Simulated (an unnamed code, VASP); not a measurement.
# Cross-check of BiBrO between VASP and the unnamed code

Aim: how closely do two programs agree when they are given the same cell, functional and k mesh?

Program: the unnamed code. Level of theory: plane waves, with VASP 6.6.1 beside it; band structure at HSE06. Results are calculated unless marked as measured.

The database entry behind the starting cell differs from later determinations by our own check (0.1 to 0.3 % short, probably kX units), so it need not match the best structure at ambient conditions.

## (1) Starting point

It takes space group P4/nmm (No. 129, tetragonal). Conventional cell: a = 3.916 Å, b = 3.916 Å, c = 8.077 Å, α = 90.00°, β = 90.00°, γ = 90.00°. Nearest to Bi lie 4 O at 2.32 Å and 4 Br at 3.18 Å. Nearest to Br lie 4 Bi at 3.18 Å. Nearest to O lie 4 Bi at 2.32 Å. Farther neighbours and most contacts between anions are not listed.

Structure file:

```xyz
6
Lattice="3.9160 0.0000 0.0000 0.0000 3.9160 0.0000 0.0000 0.0000 8.0770" Properties=species:S:1:pos:R:3 pbc="T T T"
Bi    0.0000    1.9580    1.2439
Bi    1.9580    0.0000    6.8331
Br    0.0000    1.9580    5.2743
Br    1.9580    0.0000    2.8027
O     0.0000    0.0000    0.0000
O     1.9580    1.9580    0.0000
```

## (2) VASP: band structure, HSE06

Levels along a path test the potential and the projectors away from the mesh points.

Lines of VASP's logs that name or quote its potential files are left out.

The run reads the wave functions of an earlier VASP run, which isn't shown here.

File INCAR:

```
SYSTEM = BiBrO
PREC = Accurate
ENCUT = 520
EDIFF = 1E-06
NELM = 100
ISMEAR = 0
SIGMA = 0.02
LREAL = .FALSE.
ALGO = Normal
LHFCALC = .TRUE.
AEXX = 0.25
GGA = PE
HFSCREEN = 0.2
LASPH = .TRUE.
NBANDS = 34
PRECFOCK = Fast
LORBIT = 11
LWAVE = .FALSE.
LCHARG = .FALSE.
KPAR = 4
```

File POSCAR:

```
BiBrO
1.0
    3.9160000000      0.0000000000      0.0000000000
    0.0000000000      3.9160000000      0.0000000000
    0.0000000000      0.0000000000      8.0770000000
Bi Br O
2 2 2
Direct
    0.0000000000      0.5000000000      0.1540000000
    0.5000000000      0.0000000000      0.8460000000
    0.0000000000      0.5000000000      0.6530000000
    0.5000000000      0.0000000000      0.3470000000
    0.0000000000      0.0000000000      0.0000000000
    0.5000000000      0.5000000000      0.0000000000
```

File KPOINTS:

```
Automatic mesh
0
Gamma
4 4 2
0 0 0
```

File KPOINTS_OPT:

```
Line mode
6
Line-mode
Reciprocal
  0.00000000   0.00000000   0.00000000 GAMMA
  0.00000000   0.50000000   0.00000000 X

  0.00000000   0.50000000   0.00000000 X
  0.50000000   0.50000000   0.00000000 M

  0.50000000   0.50000000   0.00000000 M
  0.00000000   0.00000000   0.00000000 GAMMA

  0.00000000   0.00000000   0.00000000 GAMMA
  0.00000000   0.00000000   0.50000000 Z

  0.00000000   0.00000000   0.50000000 Z
  0.00000000   0.50000000   0.50000000 R

  0.00000000   0.50000000   0.50000000 R
  0.50000000   0.50000000   0.50000000 A

  0.50000000   0.50000000   0.50000000 A
  0.00000000   0.00000000   0.50000000 Z

  0.00000000   0.50000000   0.00000000 X
  0.00000000   0.50000000   0.50000000 R

  0.50000000   0.50000000   0.00000000 M
  0.50000000   0.50000000   0.50000000 A
```

The projector-augmented-wave data sets are Bi_d, Br and O (PBE family, release 64).

Command:

```
> mpirun -np 8 vasp_std
```

Numbers of over 12 decimals in the logs are rounded to 6 here.

The log of the run:

```text
[banner, memory and clock lines left out]
running    8 mpi-ranks, on    1 nodes
 distrk:  each k-point on    2 cores,    4 groups
 distr:  one band on    1 cores,    2 groups

 POSCAR found type information on POSCAR BiBrO
 POSCAR found :  3 types and       6 ions
|                                                                             |
|           W    W    AA    RRRRR   N    N  II  N    N   GGGG   !!!           |
|           W    W   A  A   R    R  NN   N  II  NN   N  G    G  !!!           |
|           W    W  A    A  R    R  N N  N  II  N N  N  G       !!!           |
|           W WW W  AAAAAA  RRRRR   N  N N  II  N  N N  G  GGG   !            |
|           WW  WW  A    A  R   R   N   NN  II  N   NN  G    G                |
|           W    W  A    A  R    R  N    N  II  N    N   GGGG   !!!           |
|                                                                             |
|     For optimal performance we recommend to set                             |
|       NCORE = 2 up to number-of-cores-per-socket                            |
|     NCORE specifies how many cores store one orbital (NPAR=cpu/NCORE).      |
|     This setting can greatly improve the performance of VASP for DFT.       |
|     The default, NCORE=1 might be grossly inefficient on modern             |
|     multi-core architectures or massively parallel machines. Do your        |
|     Unfortunately you need to use the default for GW and RPA                |
|     calculations (for HF NCORE is supported but not extensively tested      |
|     yet).                                                                   |
|                                                                             |

 LDA part: xc-table for (Slater+PW92), standard interpolation
 found WAVECAR, reading the header
 POSCAR, INCAR and KPOINTS ok, starting setup
 FFT: planning ... GRIDC
 FFT: planning ... GRID_SOFT
 FFT: planning ... GRID
 reading WAVECAR
 the WAVECAR file was read successfully
 initial charge from wavefunction
 entering main loop
       N       E                     dE             d eps       ncg     rms          rms(c)
DAV:   1    -0.345585373005E+02   -0.34559E+02   -0.14012E+00  1020   0.106E+01    0.172E+00
DAV:   2    -0.345457418011E+02    0.12795E-01   -0.19983E-01   894   0.321E+00    0.111E+00
DAV:   3    -0.345392098563E+02    0.65319E-02   -0.64456E-02  1098   0.155E+00    0.688E-01
DAV:   4    -0.345375895610E+02    0.16203E-02   -0.75003E-03   906   0.662E-01    0.393E-01
DAV:   5    -0.345374313148E+02    0.15825E-03   -0.45490E-03  1112   0.443E-01    0.228E-01
DAV:   6    -0.345373185043E+02    0.11281E-03   -0.23625E-04   936   0.132E-01    0.143E-01
DAV:   7    -0.345372706794E+02    0.47825E-04   -0.16318E-04   954   0.910E-02    0.828E-02
DAV:   8    -0.345372676384E+02    0.30410E-05   -0.37345E-05   976   0.404E-02    0.458E-02
DAV:   9    -0.345372649130E+02    0.27254E-05   -0.10377E-05   902   0.264E-02    0.247E-02
DAV:  10    -0.345372657728E+02   -0.85971E-06   -0.29542E-06   688   0.117E-02
   1 F= -.34537266E+02 E0= -.34537266E+02  d E =-.318524E-11
 Start KPOINTS_OPT (optional k-point list driver)
k-point batch [1-12\54]
       N       E                     dE             ncg
DAV:   1     0.298536598245E+04   -0.11586E+05      816
DAV:   2    -0.464743563036E+04   -0.76328E+04      840
DAV:   3    -0.596146341218E+04   -0.13140E+04      944
DAV:   4    -0.608590257905E+04   -0.12444E+03      922
DAV:   5    -0.609075579591E+04   -0.48532E+01     1132
DAV:   6    -0.609091641721E+04   -0.16062E+00     1064
DAV:   7    -0.609092012170E+04   -0.37045E-02     1166
DAV:   8    -0.609092021256E+04   -0.90860E-04     1012
DAV:   9    -0.609092021407E+04   -0.15097E-05      678
DAV:  10    -0.609092021418E+04   -0.10500E-06      652
[...]
k-point batch [49-54\54]
       N       E                     dE             ncg
DAV:   1     0.105054851605E+05   -0.10749E+05      408
DAV:   2     0.667798246477E+04   -0.38275E+04      440
DAV:   3     0.610044651764E+04   -0.57754E+03      494
DAV:   4     0.605824305870E+04   -0.42203E+02      472
DAV:   5     0.605684716085E+04   -0.13959E+01      548
DAV:   6     0.605681002973E+04   -0.37131E-01      556
DAV:   7     0.605680924632E+04   -0.78341E-03      556
DAV:   8     0.605680923245E+04   -0.13871E-04      524
DAV:   9     0.605680923222E+04   -0.22538E-06      332
```

From OUTCAR (step 2):

```text
ion  position               nearest neighbor table
   1  0.000  0.500  0.154-   5 2.32   6 2.32   5 2.32   6 2.32   4 3.18   4 3.18   4 3.18   4 3.18
                             2 3.72   2 3.72   2 3.72   2 3.72
   2  0.500  0.000  0.846-   5 2.32   6 2.32   6 2.32   5 2.32   3 3.18   3 3.18   3 3.18   3 3.18
                             1 3.72   1 3.72   1 3.72   1 3.72
   3  0.000  0.500  0.653-   2 3.18   2 3.18   2 3.18   2 3.18
   4  0.500  0.000  0.347-   1 3.18   1 3.18   1 3.18   1 3.18
   5  0.000  0.000  0.000-   1 2.32   2 2.32   1 2.32   2 2.32
   6  0.500  0.500  0.000-   1 2.32   2 2.32   2 2.32   1 2.32

  LATTYP: Found a simple tetragonal cell.
 ALAT       =     3.9160000000
 C/A-ratio  =     2.0625638407

 Subroutine GETGRP returns: Found 16 space group operations
 (whereof  8 operations were pure point group operations)

The static configuration has the point symmetry D_2d.
 The point group associated with its full space group is D_4h.

 Found     12 irreducible k-points:

   k-points           NKPTS =     12   k-points in BZ     NKDIM =     32   number of bands    NBANDS=     34

   dimension x,y,z NGX =    30 NGY =   30 NGZ =   60
   dimension x,y,z NGXF=    60 NGYF=   60 NGZF=  120

   ENCUT  =  520.0 eV  38.22 Ry    6.18 a.u.   7.28  7.28 15.02*2*pi/ulx,y,z

   NELECT =      56.0000    total number of electrons

 k-points in reciprocal lattice and weights: Automatic mesh
   0.00000000  0.00000000  0.00000000       0.031
   0.25000000  0.00000000  0.00000000       0.125
   0.50000000  0.00000000  0.00000000       0.062
   0.25000000  0.25000000  0.00000000       0.125
   0.50000000  0.25000000  0.00000000       0.125
   0.50000000  0.50000000  0.00000000       0.031
   0.00000000  0.00000000  0.50000000       0.031
   0.25000000  0.00000000  0.50000000       0.125
   0.50000000  0.00000000  0.50000000       0.062
   0.25000000  0.25000000  0.50000000       0.125
   0.50000000  0.25000000  0.50000000       0.125
   0.50000000  0.50000000  0.50000000       0.031

  exchange ACFDT corr.  =         0.00000000  see jH, gK, PRB 81, 115126

 average (electrostatic) potential at core
       1-100.0645       2-100.0645       3 -56.1120       4 -56.1120       5 -63.8924
       6 -63.8924

 E-fermi :   3.5394

 k-point     1 :       0.0000    0.0000    0.0000
  band No.  band energies     occupation
    ...
     24       2.3491      2.00000
     25       2.3491      2.00000
     26       2.6608      2.00000
     27       2.6608      2.00000
     28       2.8478      2.00000
     29       6.9016      0.00000
     30       7.8218      0.00000
     31       9.6213      0.00000
     32       9.6213      0.00000
     33      11.4568      0.00000
    ...

 k-point     2 :       0.2500    0.0000    0.0000
  band No.  band energies     occupation
    ...
     24       2.5571      2.00000
     25       2.8203      2.00000
     26       3.0003      2.00000
     27       3.0805      2.00000
     28       3.3896      2.00000
     29       8.5456      0.00000
     30       8.8295      0.00000
     31       8.8514      0.00000
     32       9.3670      0.00000
     33       9.9571      0.00000
    ...

 k-point     3 :       0.5000    0.0000    0.0000
  band No.  band energies     occupation
    ...
     24       2.3064      2.00000
     25       2.8962      2.00000
     26       2.8962      2.00000
     27       3.4251      2.00000
     28       3.4251      2.00000
     29       8.9622      0.00000
     30       8.9623      0.00000
     31       9.5400      0.00000
     32       9.5400      0.00000
     33      10.1705      0.00000
    ...

  energy-cutoff  :      520.00
  volume of cell :      123.86
      direct lattice vectors                 reciprocal lattice vectors
     3.916000000  0.000000000  0.000000000     0.255362615  0.000000000  0.000000000
     0.000000000  3.916000000  0.000000000     0.000000000  0.255362615  0.000000000
     0.000000000  0.000000000  8.077000000     0.000000000  0.000000000  0.123808345

 POSITION                                       TOTAL-FORCE (eV/Angst)
 -----------------------------------------------------------------------------------
      0.00000      1.95800      1.24386        -0.000000      0.000000     -0.061034
      1.95800      0.00000      6.83314         0.000000     -0.000000      0.061034
      0.00000      1.95800      5.27428         0.000000     -0.000000      0.151981
      1.95800      0.00000      2.80272        -0.000000      0.000000     -0.151981
      0.00000      0.00000      0.00000         0.000000     -0.000000      0.000000
      1.95800      1.95800      0.00000         0.000000     -0.000000      0.000000
 -----------------------------------------------------------------------------------
    total drift:                                0.000012      0.000010      0.000000

  FREE ENERGIE OF THE ION-ELECTRON SYSTEM (eV)
  ---------------------------------------------------
  free  energy   TOTEN  =       -34.5372657728 eV

  energy  without entropy=      -34.5372657728  energy(sigma->0) =      -34.53726577

 total charge
# of ion       s       p       d       tot
------------------------------------------
    1        1.700   0.793  10.018  12.511
    2        1.700   0.793  10.018  12.511
    3        1.609   3.288   0.011   4.908
    4        1.609   3.288   0.011   4.908
    5        1.578   3.450   0.000   5.028
    6        1.578   3.450   0.000   5.028
--------------------------------------------------
tot          9.775  15.062  20.057  44.894

[... 3 further parts left out ...]
```

The k-mesh is coarse for exact exchange; levels may shift by about 0.1 eV on a finer one.

(Part 1 of 2 ends here.)

[Lines on the potential files, build, host, timing and source positions are cut from VASP's logs without a mark.]

[Logs are printed without paths, hosts, clocks, repeated set-up lines and the standing remarks that a program may print on its own settings, such as how far it seeks lower states.]

[Hosts, paths, dates, database ids (printed as entryN), source tags and the programs' standing remarks are cut or masked in the printed files.]
